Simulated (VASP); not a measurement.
# Y4BiO4 in VASP: work function with PBE

Aim: the work function of Y4BiO4 with PBE.

Program: VASP 6.6.1. These are calculated values, not measurements. Logs are shortened: lines on timing, memory, paths and dates and some standing lists are left out, and cuts for length are marked.

**1. The undisturbed crystal**

The cell holds a slab with vacuum, 9 atoms: a = 3.871 Å, b = 3.871 Å, c = 23.934 Å, α = 90.00°, β = 90.00°, γ = 90.00°.

**2. Work function, PBE (the (0 0 1) slab of Y2BiO2, cut from the database cell, not relaxed)**

File INCAR:

```
SYSTEM = Y4BiO4
  PREC = Accurate
  ENCUT = 520
  EDIFF = 1E-7
  ISMEAR = 0
  SIGMA = 0.05
  LREAL = .FALSE.
  LASPH = .TRUE.
  NELM = 80
  ALGO = Normal
  ISIF = 2
  LWAVE = .FALSE.
  LCHARG = .TRUE.
  LDIPOL = .TRUE.
  IDIPOL = 3
  DIPOL = 0.5 0.5 0.500
  GGA = PE
  LELF = .TRUE.
  LVHAR = .TRUE.
  LVACPOTAV = .TRUE.
```

File KPOINTS:

```
regular mesh
0
G
  7 7 1
  0 0 0
```

File POSCAR:

```
Y4BiO4
1.0
    3.8712194000      0.0000000000      0.0000000000
    0.0000000000      3.8712194000      0.0000000000
    0.0000000000      0.0000000000     23.9344755692
Y O Bi
4 4 1
Direct
    0.5000000000      0.5000000000      0.3133555184
    0.0000000000      0.0000000000      0.4051965409
    0.0000000000      0.0000000000      0.5948034591
    0.5000000000      0.5000000000      0.6866444816
    0.5000000000      0.0000000000      0.3592760297
    0.0000000000      0.5000000000      0.3592760297
    0.0000000000      0.5000000000      0.6407239703
    0.5000000000      0.0000000000      0.6407239703
    0.5000000000      0.5000000000      0.5000000000
```

Potentials or basis: VASP PAW PBE potentials, release 64 (Y_sv, O, Bi_d).

On the command line:

```
> cat potpaw_PBE.64/Y_sv/POTCAR potpaw_PBE.64/O/POTCAR potpaw_PBE.64/Bi_d/POTCAR > POTCAR
> mpirun -np 1 vasp_std > vasp.out
```

OUTCAR:

```text
SYSTEM = Y4BiO4
   PREC = Accurate
   ENCUT = 520
   EDIFF = 1E-7
   ISMEAR = 0
   LREAL = .FALSE.
   LASPH = .TRUE.
   NELM = 80
   ISIF = 2
   GGA = PE

 ion  position               nearest neighbor table
   1  0.500  0.500  0.313-   5 2.23   6 2.23   5 2.23   6 2.23   2 3.51   2 3.51   2 3.51   2 3.51

   2  0.000  0.000  0.405-   5 2.23   6 2.23   6 2.23   5 2.23   1 3.51   1 3.51   1 3.51   1 3.51
                             9 3.56   9 3.56   9 3.56   9 3.56
   3  0.000  0.000  0.595-   7 2.23   8 2.23   7 2.23   8 2.23   4 3.51   4 3.51   4 3.51   4 3.51
                             9 3.56   9 3.56   9 3.56   9 3.56
   4  0.500  0.500  0.687-   7 2.23   8 2.23   8 2.23   7 2.23   3 3.51   3 3.51   3 3.51   3 3.51

   5  0.500  0.000  0.359-   2 2.23   2 2.23   1 2.23   1 2.23
   6  0.000  0.500  0.359-   2 2.23   2 2.23   1 2.23   1 2.23
   7  0.000  0.500  0.641-   3 2.23   3 2.23   4 2.23   4 2.23
   8  0.500  0.000  0.641-   3 2.23   3 2.23   4 2.23   4 2.23
   9  0.500  0.500  0.500-   2 3.56   3 3.56   2 3.56   3 3.56   2 3.56   3 3.56   2 3.56   3 3.56

  LATTYP: Found a simple tetragonal cell.
 ALAT       =     3.8712194000
 C/A-ratio  =     6.1826709096

  Lattice vectors:

 A1 = (   3.8712194000,   0.0000000000,   0.0000000000)
 A2 = (   0.0000000000,   3.8712194000,   0.0000000000)
 A3 = (   0.0000000000,   0.0000000000,  23.9344755692)

Analysis of symmetry for initial positions (statically):
=====================================================================
 Subroutine PRICEL returns:
 Original cell was already a primitive cell.

 Routine SETGRP: Setting up the symmetry group for a
 simple tetragonal supercell.

 Subroutine GETGRP returns: Found 16 space group operations
 (whereof 16 operations were pure point group operations)
 out of a pool of 16 trial point group operations.

The static configuration has the point symmetry D_4h.

Analysis of symmetry for dynamics (positions and initial velocities):
=====================================================================
 Subroutine PRICEL returns:
 Original cell was already a primitive cell.

 Routine SETGRP: Setting up the symmetry group for a
 simple tetragonal supercell.

 Subroutine GETGRP returns: Found 16 space group operations
 (whereof 16 operations were pure point group operations)
 out of a pool of 16 trial point group operations.

The dynamic configuration has the point symmetry D_4h.

 Subroutine INISYM returns: Found 16 space group operations
 (whereof 16 operations are pure point group operations),
 and found     1 'primitive' translations

[... 110 lines left out ...]
   IALGO  =     38    algorithm
   IMIX   =      4    mixing-type and parameters
     AMIX     =   0.40;   BMIX     =  1.00
     AMIX_MAG =   1.60;   BMIX_MAG =  1.00
  volume/ion in A,a.u.               =      39.85       268.95
  Fermi-wavevector in a.u.,A,eV,Ry     =   1.005066  1.899298 13.744016  1.010157
  Thomas-Fermi vector in A             =   2.137721
   LORBIT       =      0    0 simple, 1 ext, 2 COOP (PROOUT), +10 PAW based schemes
   GGA     = PE    functional components
   LHFCALC =     F    Hartree Fock is set to
   AEXX    =    0.0000 exact exchange contribution
   IVDW    =     0    specifies the selected vdW correction
   LEPSILON=     F    determine dielectric tensor
   LRPA    =     F    only Hartree local field effects (RPA)
 non-spin polarized calculation
 Gauss-broadening in eV      SIGMA  =   0.05
  energy-cutoff  :      520.00
  volume of cell :      358.69
 maximum number of plane-waves:      9670
 NGX is ok and might be reduce to    30
   NGX = 15   NGY = 15   NGZ = 89

 dipolmoment           0.000000      0.000000     -0.000000 electrons x Angstroem

 number of electron      83.0000018 magnetization

 dipolmoment           0.000000      0.000000      0.000000 electrons x Angstroem

 Free energy of the ion-electron system (eV)
  ---------------------------------------------------
  ext. energy  EPLUGINS =         0.00000000
  ---------------------------------------------------
  free energy    TOTEN  =       -73.09670965 eV

  energy without entropy =      -73.08231388  energy(sigma->0) =      -73.08951176

 E-fermi :   0.5920     XC(G=0):  -5.7707

 val. band max:        0.5881572884   @ k =   0.4286   0.0000   0.0000
 cond. band min:       0.6167566376   @ k =   0.4286   0.0000   0.0000
 fundamental gap:      0.0285993492
 Fermi energy:         0.5920073662

 k-point     1 :       0.0000    0.0000    0.0000
  band No.  band energies     occupation
      1     -43.2386      2.00000
      2     -43.2386      2.00000
      3     -42.5489      2.00000
      4     -42.5485      2.00000
      5     -23.7831      2.00000
      6     -23.7809      2.00000
[... 509 lines left out ...]
     48       2.1002      0.00000
     49       2.2765      0.00000

------------------------ aborting loop because EDIFF is reached ----------------------------------------

  FORCE on cell =-STRESS in cart. coord.  units (eV):
  Direction    XX          YY          ZZ          XY          YZ          ZX
  --------------------------------------------------------------------------------------
  -------------------------------------------------------------------------------------
  Total        2.7740890      2.7740890     -0.9865281      0.0000000     -0.0000000     -0.0000000
  in kB       12.3911465     12.3911465     -4.4065686      0.0000000     -0.0000000     -0.0000000
  external PRESSURE =       6.7919081 kB  Pullay stress =       0.0000000 kB

 VOLUME and BASIS-vectors are now :
 -----------------------------------------------------------------------------
  energy-cutoff  :      520.00
  volume of cell :      358.69
      direct lattice vectors                 reciprocal lattice vectors
     3.871219400  0.000000000  0.000000000     0.258316540  0.000000000  0.000000000
     0.000000000  3.871219400  0.000000000     0.000000000  0.258316540  0.000000000
     0.000000000  0.000000000 23.934475569     0.000000000  0.000000000  0.041780736

 POSITION                                       TOTAL-FORCE (eV/Angst)
 -----------------------------------------------------------------------------------
      1.93561      1.93561      7.50000        -0.000000     -0.000000      0.710135
      0.00000      0.00000      9.69817         0.000000      0.000000      1.139282
      0.00000      0.00000     14.23631        -0.000000      0.000000     -1.139282
      1.93561      1.93561     16.43448         0.000000      0.000000     -0.710135
      1.93561      0.00000      8.59908         0.000000      0.000000     -0.788464
      0.00000      1.93561      8.59908         0.000000     -0.000000     -0.788464
      0.00000      1.93561     15.33539         0.000000      0.000000      0.788464
      1.93561      0.00000     15.33539        -0.000000      0.000000      0.788464
      1.93561      1.93561     11.96724         0.000000      0.000000      0.000000
 -----------------------------------------------------------------------------------
    total drift:                                0.000000     -0.000000      0.000000

  FREE ENERGIE OF THE ION-ELECTRON SYSTEM (eV)
  ---------------------------------------------------
  free  energy   TOTEN  =       -73.0967096470 eV

  energy  without entropy=      -73.0823138763  energy(sigma->0) =      -73.08951176

 vacuum level on the upper side and lower side of the slab         4.696         4.696
```

It took 7.3 min on 1 thread of Intel Xeon Platinum 8259CL at 2.50GHz (Skylake/Cascade Lake), shared host; peak memory 0.51 GiB.

Results:

- Free energy: -73.0967 eV
- Largest force: 1.139 eV/Å
- Band gap on the k mesh: none (metal or under the smearing width)
- Work function of the upper face: 4.10 eV
- Work function of the lower face: 4.10 eV

Forces in eV/Å, atoms in the order of the input:
```
Y    0.000  0.000  0.710
Y    0.000  0.000  1.139
Y    0.000  0.000 -1.139
Y    0.000  0.000 -0.710
O    0.000  0.000 -0.788
O    0.000  0.000 -0.788
O    0.000  0.000  0.788
O    0.000  0.000  0.788
Bi   0.000  0.000  0.000
```

Levels at points of the mesh, in eV from the Fermi level:
| k point | band 38 | band 39 | band 40 | band 41 | band 42 | band 43 | band 44 | band 45 |
| --- | --- | --- | --- | --- | --- | --- | --- | --- |
| (0.00, 0.00, 0.00) | -4.17 | -2.45 | -0.93 | -0.70 | 0.75 | 0.75 | 1.70 | 1.99 |

Caveat: spin-orbit coupling is left out, which moves the levels of the heavy elements; an odd number of electrons without spin polarisation forces a metal; a magnetic or distorted state may lie lower.
